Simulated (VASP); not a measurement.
# Tl11S2I8 (a cell with a defect) in VASP: a series of runs, part 2 of 2

VASP 6.6.1.

**3. Single point, PBE**

Input file INCAR:

```
SYSTEM = Tl11S2I8
PREC = Accurate
ENCUT = 400
EDIFF = 1E-6
ISMEAR = -1
SIGMA = 0.05
LREAL = .False.
LASPH = .True.
NELM = 120
ALGO = Normal
ISIF = 2
LWAVE = .False.
LCHARG = .False.
GGA = PE
NELECT = 212.0
NBANDS = 122
GGA_COMPAT = .False.
```

Input file KPOINTS:

```
Automatic mesh
0
Gamma
  1 1 1
  0 0 0
```

Input file POSCAR:

```
Tl11S2I8
1.0
    9.5212330000      0.0000000000      0.0000000000
    0.0000000000      9.5212330000      0.0000000000
    0.0000000000      0.0000000000     10.0366710000
Tl S I
11 2 8
Direct
    0.6682117747      0.9088108651      0.4532977120
    0.3226052760      0.0864908988      0.4136132389
    0.5741693329      0.8892335688      0.0125340364
    0.1121913517      0.6755217523      0.5163265788
    0.8933401798      0.3527379280      0.6449249955
    0.2653017734      0.5379660386     -0.0661175404
    0.7499238807      0.2898994279      0.0052806354
   -0.0094210487      0.0250597795      0.7844234408
    0.6104146385      0.4592472425      0.7090099895
    0.0234633477      0.0847684328      0.1934406339
    0.4327380708      0.4476521056      0.1898737141
   -0.0358777062      0.0286832598      0.4595647302
    0.5465363572      0.5348151862     -0.0296711928
    0.3398824501      0.4496581483      0.5508997954
    0.5578059060      0.1223265936      0.7606904720
    0.2758571290      0.8927835292      0.8086844732
    0.9456338270      0.6009935898      0.8734768730
    0.7360076158      0.5960362487      0.4105345288
    0.3492824931      0.7756243335      0.2780304346
    0.6704278742      0.2281847320      0.3257056050
    0.0557280764      0.3956000237      0.2405977042
```

Potentials or basis: VASP PAW PBE potentials, release 64 (Tl_d, S, I).

Run with:

```bash
$ cat potpaw_PBE.64/Tl_d/POTCAR potpaw_PBE.64/S/POTCAR potpaw_PBE.64/I/POTCAR > POTCAR
$ mpirun -np 1 vasp_gam > vasp.out
```

OUTCAR:

```text
SYSTEM = Tl11S2I8
   PREC = Accurate
   ENCUT = 400
   EDIFF = 1E-6
   ISMEAR = -1
   LREAL = .False.
   LASPH = .True.
   NELM = 120
   ISIF = 2
   GGA = PE
   NELECT = 212.0

 ion  position               nearest neighbor table
   1  0.668  0.909  0.453-  12 3.04  18 3.08  20 3.30   2 3.72  19 3.73  15 3.84
   2  0.323  0.086  0.414-  19 3.27  10 3.60  20 3.68   1 3.72  14 3.73
   3  0.574  0.889  0.013-  15 3.37  13 3.41  16 3.50  19 3.59
   4  0.112  0.676  0.516-  14 3.07  19 3.42  18 3.81   5 3.93
   5  0.893  0.353  0.645-   9 2.95  17 3.33   8 3.54  18 3.63   7 3.91   4 3.93
   6  0.265  0.538  0.934-  13 2.70  11 3.14  17 3.16  16 3.61   9 4.06
   7  0.750  0.290  0.005-  13 3.05  20 3.36  15 3.45   9 3.63  17 3.74  10 3.76  11 3.85   5 3.91
                             8 4.06
   8  0.991  0.025  0.784-  16 3.00  12 3.27   5 3.54   7 4.06
   9  0.610  0.459  0.709-  13 2.79   5 2.95  14 3.03  15 3.29  18 3.48   7 3.63  17 3.84   6 4.06

  10  0.023  0.085  0.193-  12 2.78  21 3.01   2 3.60   7 3.76
  11  0.433  0.448  0.190-  13 2.59   6 3.14  19 3.34  20 3.37  21 3.66  14 3.73   7 3.85
  12  0.964  0.029  0.460-  10 2.78   1 3.04   8 3.27
  13  0.547  0.535  0.970-  11 2.59   6 2.70   9 2.79   7 3.05   3 3.41
  14  0.340  0.450  0.551-   9 3.03   4 3.07   2 3.73  11 3.73
[... 218 lines left out ...]
      4      -9.7609      2.00000
      5      -9.6859      2.00000
      6      -9.6489      2.00000
[... 110 lines left out ...]
    117       5.2268      0.00000
    118       5.3415      0.00000
 [bands above 118 left out]

------------------------ aborting loop because EDIFF is reached ----------------------------------------

  FORCE on cell =-STRESS in cart. coord.  units (eV):
  Direction    XX          YY          ZZ          XY          YZ          ZX
  --------------------------------------------------------------------------------------
  -------------------------------------------------------------------------------------
  Total       23.1327806     13.9643731     12.2219474     -2.0573442     -2.2483917     -0.2934686
  in kB       40.7344960     24.5898541     21.5216181     -3.6227759     -3.9591913     -0.5167686
  external PRESSURE =      28.9486561 kB  Pullay stress =       0.0000000 kB

 VOLUME and BASIS-vectors are now :
 -----------------------------------------------------------------------------
  energy-cutoff  :      400.00
  volume of cell :      909.86
      direct lattice vectors                 reciprocal lattice vectors
     9.521233000  0.000000000  0.000000000     0.105028414  0.000000000  0.000000000
     0.000000000  9.521233000  0.000000000     0.000000000  0.105028414  0.000000000
     0.000000000  0.000000000 10.036671000     0.000000000  0.000000000  0.099634630

 POSITION                                       TOTAL-FORCE (eV/Angst)
 -----------------------------------------------------------------------------------
      6.36220      8.65300      4.54960         0.421267      0.209816      0.219454
      3.07160      0.82350      4.15130        -0.254757      0.463749      0.266256
      5.46680      8.46660      0.12580        -0.179565     -0.455898      0.025929
      1.06820      6.43180      5.18220        -0.662601      0.575777     -0.226688
      8.50570      3.35850      6.47290         0.390882     -0.375541     -0.651572
      2.52600      5.12210      9.37307        -0.707166      0.104616     -0.500917
[... 13 lines left out ...]
      6.38330      2.17260      3.26900        -0.274624     -0.284510     -0.193958
      0.53060      3.76660      2.41480         0.426484      0.386047      0.029990
 -----------------------------------------------------------------------------------
    total drift:                                0.000031     -0.001091      0.000294

  FREE ENERGIE OF THE ION-ELECTRON SYSTEM (eV)
  ---------------------------------------------------
  free  energy   TOTEN  =       -49.0375555277 eV

  energy  without entropy=      -49.0375296546  energy(sigma->0) =      -49.03754259
```

OSZICAR:

```text
N       E                     dE             d eps       ncg     rms          rms(c)
DAV:   1     0.147341320024E+04    0.14734E+04   -0.97727E+04   268   0.129E+03
DAV:   2     0.896510172082E+02   -0.13838E+04   -0.13427E+04   288   0.301E+02
DAV:   3    -0.476502266772E+02   -0.13730E+03   -0.13486E+03   272   0.683E+01
DAV:   4    -0.535204030529E+02   -0.58702E+01   -0.58366E+01   264   0.140E+01
DAV:   5    -0.536971807449E+02   -0.17678E+00   -0.17666E+00   304   0.278E+00    0.135E+01
DAV:   6    -0.491542373434E+02    0.45429E+01   -0.90620E+00   312   0.827E+00    0.993E+00
DAV:   7    -0.491496221389E+02    0.46152E-02   -0.65173E+00   256   0.506E+00    0.466E+00
DAV:   8    -0.490554799250E+02    0.94142E-01   -0.13303E+00   296   0.260E+00    0.221E+00
DAV:   9    -0.490260204276E+02    0.29459E-01   -0.28570E-01   256   0.142E+00    0.748E-01
DAV:  10    -0.490300959016E+02   -0.40755E-02   -0.83523E-02   288   0.510E-01    0.640E-01
DAV:  11    -0.490330635296E+02   -0.29676E-02   -0.14343E-02   272   0.269E-01    0.330E-01
DAV:  12    -0.490361419913E+02   -0.30785E-02   -0.67797E-03   256   0.240E-01    0.117E-01
DAV:  13    -0.490372039571E+02   -0.10620E-02   -0.20348E-03   264   0.124E-01    0.124E-01
DAV:  14    -0.490374104568E+02   -0.20650E-03   -0.58264E-04   264   0.509E-02    0.589E-02
DAV:  15    -0.490374977035E+02   -0.87247E-04   -0.82354E-05   264   0.215E-02    0.363E-02
DAV:  16    -0.490375465009E+02   -0.48797E-04   -0.58593E-05   256   0.173E-02    0.181E-02
DAV:  17    -0.490375550599E+02   -0.85590E-05   -0.11607E-05   208   0.797E-03    0.104E-02
DAV:  18    -0.490375555277E+02   -0.46782E-06   -0.31617E-06   216   0.355E-03
   1 F= -.49037556E+02 E0= -.49037543E+02  d E =-.258731E-04
```

It took 2.6 min on 1 thread of AMD EPYC (Zen 3), shared host; peak memory 0.53 GiB.

What came out:

```yaml
Free_energy: -49.0376 eV
Largest_force: 1.733 eV/Å
```

Forces in eV/Å, atoms in the order of the input:
```
Tl   0.421  0.210  0.219
Tl  -0.255  0.464  0.266
Tl  -0.180 -0.456  0.026
Tl  -0.663  0.576 -0.227
Tl   0.391 -0.376 -0.652
Tl  -0.707  0.105 -0.501
Tl   0.145  0.444  0.135
Tl  -0.426 -0.078 -0.750
Tl  -0.168  0.409  0.216
Tl  -0.235 -0.468  0.350
Tl  -0.138 -0.478  1.660
S    0.279 -0.284  0.505
S    1.269  0.412 -0.836
I   -0.013 -0.295  0.008
I    0.672  0.030 -0.069
I   -0.016 -0.449  0.127
I   -0.692  0.053 -0.046
I    0.190 -0.261 -0.090
I   -0.027  0.340 -0.178
I   -0.275 -0.285 -0.194
I    0.426  0.386  0.030
```

Levels at points of the mesh, in eV from the Fermi level:
```csv
k point,band 102,band 103,band 104,band 105,band 106,band 107,band 108,band 109,band 110,band 111
"(0.00, 0.00, 0.00)",-1.19,-0.95,-0.93,-0.87,-0.57,0.57,0.92,1.03,1.19,1.33
```

Caveat: the k points lie up to 0.66 Å⁻¹ apart; the cell carries a net charge on a neutralising background, which shifts energy and pressure; the cell is charged against a uniform background, so pressure and absolute levels hang on convention; spin-orbit coupling is left out, which moves the levels of the heavy elements.

**4. Single point, PBE**

Input file INCAR:

```
SYSTEM = Tl11S2I8
PREC = Accurate ; ENCUT = 400
EDIFF = 1E-6 ; ISMEAR = -1
SIGMA = 0.05 ; LREAL = .False.
LASPH = .True. ; NELM = 120
ALGO = Normal ; ISIF = 2
LWAVE = .False. ; LCHARG = .False.
GGA = PE ; NELECT = 212.0
NBANDS = 122 ; GGA_COMPAT = .False.
```

Input file KPOINTS:

```
regular mesh
0
Gamma
  1 1 1
  0 0 0
```

Input file POSCAR:

```
Tl11S2I8
1.0
    9.5212330000      0.0000000000      0.0000000000
    0.0000000000      9.5212330000      0.0000000000
    0.0000000000      0.0000000000     10.0366710000
Tl S I
11 2 8
Direct
    0.4080984049      0.7199382685      0.3449350885
    0.3968708675      0.1082317805      0.6274191911
    0.6020648796      0.7170499871      0.1034008189
   -0.0465485930      0.7000668926      0.5304647328
    1.0723716141      0.2558282105      0.3616039621
    0.1342158101      0.4823009793     -0.1500995699
    0.7933006156      0.3501437261      0.0518598248
   -0.0371065386      0.1132521387      0.7606107643
    0.6479938050      0.6328592106      0.8097904176
   -0.0325272998      0.0344388169      0.1056525615
    0.4952929941      0.3189397844      0.3334173253
    0.0594145737     -0.0286412485      0.5574956079
    0.5193129923      0.4590581913     -0.0115376901
    0.4295557099      0.5042624206      0.6219293230
    0.9472197561      0.3946442651      0.6164394549
    0.3188347560      0.9094830470      0.8258017026
    0.8969216487      0.7777459075      0.9345927549
    0.7155270751      0.5399090643      0.3205544946
    0.2442330736      0.9426615229      0.2388441347
    0.6467859782      0.0249022369      0.4276816486
    0.0507917409      0.5235456374      0.1973064575
```

Run with:

```bash
$ cat potpaw_PBE.64/Tl_d/POTCAR potpaw_PBE.64/S/POTCAR potpaw_PBE.64/I/POTCAR > POTCAR
$ mpirun -np 1 vasp_gam > vasp.out
```

Wall time 3 min (1 thread of Intel Xeon (Emerald Rapids), shared host); peak memory 0.56 GiB.

Results (log left out):

```
Free energy   : -47.5340 eV
Largest force : 1.351 eV/Å
```

Forces on the atoms (eV/Å):
```
Tl   0.003 -0.822  0.755
Tl  -0.434  0.698 -0.584
Tl  -0.450  0.781 -0.431
Tl   0.024  1.175 -0.088
Tl   0.441 -0.954  0.280
Tl   0.855  0.413  0.622
Tl  -0.554 -0.350 -0.097
Tl   0.212 -0.946  0.211
Tl  -0.443 -0.238 -1.186
Tl  -0.077  0.191  0.056
Tl  -0.874 -0.409 -0.166
S   -0.223  0.709 -0.047
S    0.248 -0.185  0.489
I   -0.913 -0.354 -0.460
I   -0.311 -0.367 -0.217
I    0.120 -0.859  1.036
I    0.924  0.243  0.117
I    0.578 -0.063  0.769
I   -0.602  1.034 -0.473
I    0.460 -0.296 -0.246
I    1.015  0.601 -0.339
```

Levels at points of the mesh, in eV from the Fermi level:
```
           k point  band 102  band 103  band 104  band 105  band 106  band 107  band 108  band 109  band 110  band 111
(0.00, 0.00, 0.00)     -1.23     -1.03     -0.85     -0.81     -0.56      0.56      0.80      1.11      1.22      1.43
```

Caveat: the k points lie up to 0.66 Å⁻¹ apart; the cell carries a net charge on a neutralising background, which shifts energy and pressure; the cell is charged against a uniform background, so pressure and absolute levels hang on convention; the atoms stand as in a frame of molecular dynamics; spin-orbit coupling is left out, which moves the levels of the heavy elements.

**5. Single point, PBE**

INCAR is that of step 4.

Input file KPOINTS:

```
Automatic mesh
0
Gamma
  1 1 1
  0 0 0
```

Input file POSCAR:

```
Tl11S2I8
1.0
    9.5212330000      0.0000000000      0.0000000000
    0.0000000000      9.5212330000      0.0000000000
    0.0000000000      0.0000000000     10.0366710000
Tl S I
11 2 8
Direct
    0.4272240791      0.6472796118      0.4137626908
    0.4246928943      0.0994934165      0.6282063047
    0.5506324654      0.8506671352      0.0762503822
    0.0522201274      0.7521084717      0.4738722630
    1.0612911164      0.2621299153      0.3479639813
    0.0569884174      0.4831307038     -0.0999136068
    0.7728515834      0.3861264607      0.1025738514
   -0.0692977475      0.0693292560      0.7658515458
    0.5892304074      0.6267780654      0.7047157369
   -0.0174137110      0.0795065093      0.0861042471
    0.5048610826      0.2745127653      0.2930055195
    0.1339217305      0.0139267677      0.5887111374
    0.5445303145      0.5326936123      0.0244403747
    0.3064519060      0.4114698170      0.6466088208
    0.8861142249      0.3885841256      0.6298203857
    0.3108841050      0.8794239149      0.8463662902
    0.8852214834      0.7611094067      0.9521284498
    0.7589773299      0.5461267464      0.3295614652
    0.2707317424      0.9545192309      0.2708268509
    0.7418576985     -0.0674177389      0.4415408256
    0.1944391026      0.5561569599      0.1888972947
```

Run with:

```bash
$ cat potpaw_PBE.64/Tl_d/POTCAR potpaw_PBE.64/S/POTCAR potpaw_PBE.64/I/POTCAR > POTCAR
$ mpirun -np 1 vasp_gam > vasp.out
```

Wall time 2.1 min (1 thread of Intel Xeon 8481C, shared host); peak memory 0.57 GiB.

The run converged. Its results:

```
Free energy   : -48.5710 eV
Largest force : 1.926 eV/Å
```

Forces in eV/Å, atoms in the order of the input:
```
Tl  -0.074  0.428 -0.290
Tl  -0.229 -0.501 -0.175
Tl   0.060 -0.435 -0.174
Tl  -0.046  0.185  0.242
Tl   0.181 -0.108  0.766
Tl   0.269 -0.080 -0.242
Tl  -0.222 -0.364 -1.879
Tl   0.422  0.015 -0.394
Tl   0.160 -0.250  0.858
Tl   0.000 -0.453  0.062
Tl  -0.238  0.022 -0.062
S   -0.713  0.623 -0.366
S    0.307 -0.358 -0.187
I   -0.012  0.419 -0.086
I   -0.049 -0.077  0.237
I    0.521 -0.316  0.373
I   -0.240  0.296 -0.039
I   -0.347  0.715  1.218
I    0.315  0.266 -0.226
I   -0.150  0.392  0.009
I    0.085 -0.420  0.354
```

Levels at points of the mesh, in eV from the Fermi level:
| k point | band 104 | band 105 | band 106 | band 107 | band 108 | band 109 |
| --- | --- | --- | --- | --- | --- | --- |
| (0.00, 0.00, 0.00) | -0.77 | -0.67 | -0.38 | 0.38 | 0.78 | 0.97 |

Caveat: the k points lie up to 0.66 Å⁻¹ apart; the cell carries a net charge on a neutralising background, which shifts energy and pressure; the cell is charged against a uniform background, so pressure and absolute levels hang on convention; the atoms stand as in a frame of molecular dynamics; spin-orbit coupling is left out, which moves the levels of the heavy elements.
